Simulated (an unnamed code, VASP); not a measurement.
## Hf8GaSi7O32: VASP beside the unnamed code

Wanted: the spread between two codes on one cell, functional and k mesh. The cell is taken from a series of runs on this material, whose earlier steps may have relaxed, scaled, displaced or heated it; both programs get it as it stands.

Calculated with the unnamed code; plane waves, with VASP 6.6.1 beside it; PBE0.

### 1. Set-up

The cell holds 48 atoms: 8 Hf, 7 Si, 1 Ga and 32 O. Its edges and angles: a = 8.964 Å, b = 8.964 Å, c = 9.400 Å, α = 58.4°, β = 58.4°, γ = 63.2°. It derives from HfSiO4 (HfSiO4 (I4_1/amd)). Nearest the centre at fractional (0.752, 0.567, 0.433): O32 at 0.19 Å, Ga16 at 1.64 Å, Hf8 at 2.13 Å, Hf3 at 2.30 Å, O19 at 2.51 Å, O43 at 2.58 Å, O25 at 2.81 Å, O24 at 2.81 Å. The cell carries charge −1.

Structure file:

```xyz
48
Lattice="0.0000 6.6465 6.0147 6.6465 0.0000 6.0147 6.6465 6.6465 0.0000" Properties=species:S:1:pos:R:3 pbc="T T T"
Hf    6.6496    6.6467    0.0232
Hf    3.3265    3.3230    3.0073
Hf    6.6498    6.6469    5.9911
Hf    9.9731    9.9695    9.0220
Hf    9.9941    6.6462    4.5661
Hf    6.6495    3.3448    7.4632
Hf    3.3055    6.6464    4.5660
Hf    6.6497    9.9489    7.4633
Si    6.6497    3.2943    4.4723
Si    9.9439    6.6463    7.5570
Si    6.6499    9.9990    4.4721
Si    3.3555    6.6463    7.5569
Si    3.3264    9.9696    6.0147
Si    6.6498    6.6467    3.0071
Si    3.3264    3.3231    6.0147
Ga    6.6499    6.6468    9.0221
O     6.6496    5.4216    1.9348
O     9.9449    8.7585    4.9344
O     6.6498    5.3625    7.7559
O     3.3542    8.7584    4.9344
O    11.1782    6.6463    6.5163
O     1.2259    3.3678    3.4002
O     4.5396    6.6466    6.4354
O     7.8723    9.9259    9.4150
O     5.4272    3.2792    3.4002
O     8.7600    6.6465    6.4351
O    12.0739   10.0137    9.4148
O     2.1212    6.6463    6.5161
O     9.9453    4.5343    4.9345
O     6.6497    7.8721    1.9351
O     3.3543    4.5342    4.9344
O     6.6500    7.9310    7.7557
O     2.1152    3.2955    1.0801
O     5.4246    6.6467    4.0793
O     8.7619    9.9976    7.0951
O     5.3654    6.6468   10.2881
O     3.3701    1.2222    2.6143
O     6.6492    4.5287    5.5130
O     9.9288    7.8687    8.6292
O     6.6490   11.1830    5.5938
O     6.6496    2.1102    5.5939
O     3.2823    5.4237    2.6143
O     6.6500    8.7646    5.5127
O    10.0172   12.0703    8.6290
O     7.8750    6.6463    4.0793
O    11.1840    9.9415    7.0951
O     7.9342    6.6466   10.2881
O     4.5375    3.3508    1.0804
```

### 2. VASP: single point, PBE0

With cell and atoms fixed, the geometry can't cause a difference; cores, projectors, grids and the points listed under the comparison can.

Lines of VASP's logs that name or quote its potential files are left out.

The run reads the wave functions of an earlier VASP run, which isn't shown here.

File INCAR:

```
SYSTEM = Hf8GaSi7O32
PREC = Accurate
ENCUT = 520
EDIFF = 1E-06
NELM = 100
ISMEAR = 0
SIGMA = 0.01
LREAL = Auto
ALGO = Normal
LHFCALC = .TRUE.
AEXX = 0.25
GGA = PE
LASPH = .TRUE.
NELECT = 314
NBANDS = 190
PRECFOCK = Fast
LORBIT = 11
LWAVE = .FALSE.
LCHARG = .FALSE.
ISIF = 2
```

File POSCAR:

```
Hf8GaSi7O32
1.0
    0.0000000000      6.6465279196      6.0147349643
    6.6465279196      0.0000000000      6.0147349643
    6.6465279196      6.6465279196      0.0000000000
Hf Si Ga O
8 7 1 32
Direct
    0.0017095030      0.0021544247      0.9983106315
    0.2497291201      0.2502561053      0.2502339805
    0.4978102802      0.4982560543      0.5022389174
    0.7497155518      0.7502615304      0.7502346385
    0.1277206032      0.6314248771      0.8722317691
    0.3717964421      0.8690154843      0.1314376634
    0.6308917336      0.1282470395      0.3690827817
    0.8686023632      0.3722294150      0.6282481505
    0.1193598066      0.6241977534      0.3762821816
    0.3801365626      0.8762769293      0.6198272963
    0.6237084908      0.1198108672      0.8806908999
    0.8757599561      0.3806405223      0.1242091541
    0.9997494493      0.0002431817      0.5002269545
    0.2497495150      0.2502056868      0.7502816057
    0.4997471258      0.5002408843      0.0002255197
    0.7497624116      0.7502339843      0.2502787551
    0.0684522136      0.2532214446      0.7472457424
    0.3209398056      0.4994464457      0.9968094408
    0.5479069949      0.7415813058      0.2589111525
    0.8167378102      0.0036463236      0.5010077928
    0.2007643704      0.8826187094      0.7991970437
    0.4437852426      0.1215332593      0.0629162262
    0.6934641335      0.3764680196      0.3065409529
    0.9371540283      0.6281754941      0.5562445428
    0.1210661072      0.4442492630      0.3723035188
    0.3759501812      0.6939310825      0.6240510098
    0.6276599262      0.9376287616      0.8789433539
    0.8820912538      0.2012631689      0.1178814928
    0.0031453934      0.8172535440      0.6790541731
    0.2528153999      0.0689096595      0.9315721633
    0.4989488719      0.3214344297      0.1832406509
    0.7410950962      0.5483579648      0.4521578827
    0.1785779450      0.0010012735      0.3172406401
    0.4310460068      0.2471762692      0.5689783603
    0.6827723558      0.4968471653      0.8214133222
    0.9516402717      0.7588469154      0.0484057981
    0.0557461978      0.3789025963      0.1281465830
    0.2987640283      0.6178154458      0.3825924906
    0.5623649546      0.8723156294      0.6215114268
    0.8060886209      0.1239296229      0.8764490353
    0.1235354415      0.8065017870      0.1939610729
    0.3784119826      0.0562330084      0.4376094964
    0.6173409233      0.2991955142      0.7013303949
    0.8717763339      0.5628740079      0.9442572641
    0.2466752601      0.4315408929      0.7532905687
    0.4963358676      0.6832818428      0.9994021196
    0.7583805656      0.9521084891      0.2416286796
    0.0005365009      0.1790825098      0.5036044097
```

File KPOINTS:

```
Automatic mesh
0
Gamma
1 1 1
0 0 0
```

Potentials, in the order of the species: Hf_pv, Si, Ga_d and O (PBE family, release 64).

Command:

```console
> export OMP_NUM_THREADS=3
> mpirun -np 1 vasp_gam
```

Numbers of over 12 decimals in the logs are rounded to 6 here.

Output:

```text
[banner, memory and clock lines left out]
running    1 mpi-ranks, on    1 nodes
[...]
Offloading initialized ...    1 GPUs detected
[...]
LDA part: xc-table for (Slater+PW92), standard interpolation
 found WAVECAR, reading the header
 POSCAR, INCAR and KPOINTS ok, starting setup
[...]
reading WAVECAR
 the WAVECAR file was read successfully
 initial charge from wavefunction
 entering main loop
       N       E                     dE             d eps       ncg     rms          rms(c)
DAV:   1    -0.546804600345E+03   -0.54680E+03   -0.93920E+00   528   0.112E+01    0.933E+00
DAV:   2    -0.546864711876E+03   -0.60112E-01   -0.67334E-01   544   0.273E+00    0.733E+00
DAV:   3    -0.546798355056E+03    0.66357E-01   -0.12902E-01   528   0.106E+00    0.462E+00
DAV:   4    -0.546791125369E+03    0.72297E-02   -0.32040E-02   488   0.464E-01    0.323E+00
[...]
DAV:   8    -0.546787225332E+03    0.58349E-04   -0.72193E-05   488   0.259E-02    0.420E-01
DAV:   9    -0.546787215007E+03    0.10324E-04   -0.24096E-05   504   0.134E-02    0.255E-01
DAV:  10    -0.546787214489E+03    0.51871E-06   -0.49883E-06   408   0.729E-03
   1 F= -.54678721E+03 E0= -.54678721E+03  d E =-.219058E-18
```

Hardware: 1 × NVIDIA H100 80GB HBM3 (shared with other runs) with 1 MPI rank × 3 threads of AMD EPYC 7R13 (Zen 3), shared host.

Parts of OUTCAR (step 2):

```text
  Total      -11.6046513    -11.6044507     -5.4270889     -0.0447846     -0.0215145     -0.0187159
  in kB      -34.9869851    -34.9863804    -16.3621874     -0.1350217     -0.0648642     -0.0564269
  external PRESSURE =     -28.7785177 kB  Pullay stress =       0.0000000 kB

 POSITION                                       TOTAL-FORCE (eV/Angst)
 -----------------------------------------------------------------------------------
      6.64962      6.64666      0.02324         0.001586      0.000279     -0.020273
      3.32652      3.32302      3.00728        -0.001927      0.000070     -0.000465
      6.64982      6.64685      5.99108        -0.000530     -0.001963      0.021477
      9.97309      9.96946      9.02196        -0.001480      0.002136      0.001307
      9.99410      6.64621      4.56606         0.050338      0.002080      0.002855
      6.64954      3.34476      7.46315         0.002814      0.047667     -0.004416
      3.30552      6.64636      4.56602        -0.052395     -0.000387      0.004720
      6.64970      9.94886      7.46327        -0.000461     -0.050692     -0.006310
      6.64972      3.29430      4.47230        -0.001545      0.006617     -0.012452
      9.94390      6.64629      7.55699         0.005654     -0.001208      0.012399
      6.64986      9.99903      4.47207        -0.001626     -0.007709     -0.008179
      3.35550      6.64632      7.55692        -0.006898     -0.000407      0.014431
      3.32639      9.96964      6.01469         0.001759     -0.001634      0.000148
      6.64977      6.64673      3.00710        -0.001536     -0.001098      0.000625
[...]
-----------------------------------------------------------------------------------
    total drift:                                0.000692      0.000645      0.007558

  FREE ENERGIE OF THE ION-ELECTRON SYSTEM (eV)
  ---------------------------------------------------
  free  energy   TOTEN  =      -546.7872144886 eV

  energy  without entropy=     -546.7872144886  energy(sigma->0) =     -546.78721449

[... 3 further parts left out ...]
[key lines of the parts left out:]
E-fermi :   1.3815
```

The k-mesh is coarse for unscreened exact exchange, which converges slowly with it. Harder data sets than Hf_pv exist (the GW ones), and pressures, volumes and forces can shift noticeably with them.

(Continued in part 2 of 2.)

[Lines on the potential files, build, host, timing and source positions are cut from VASP's logs without a mark.]

[Logs are printed without paths, hosts, clocks, repeated set-up lines and the standing remarks that a program may print on its own settings, such as how far it seeks lower states.]

[Hosts, paths, dates, database ids (printed as entryN), source tags and the programs' standing remarks are cut or masked in the printed files.]

[VASP runs that did not converge can be left out without a line of their own.]
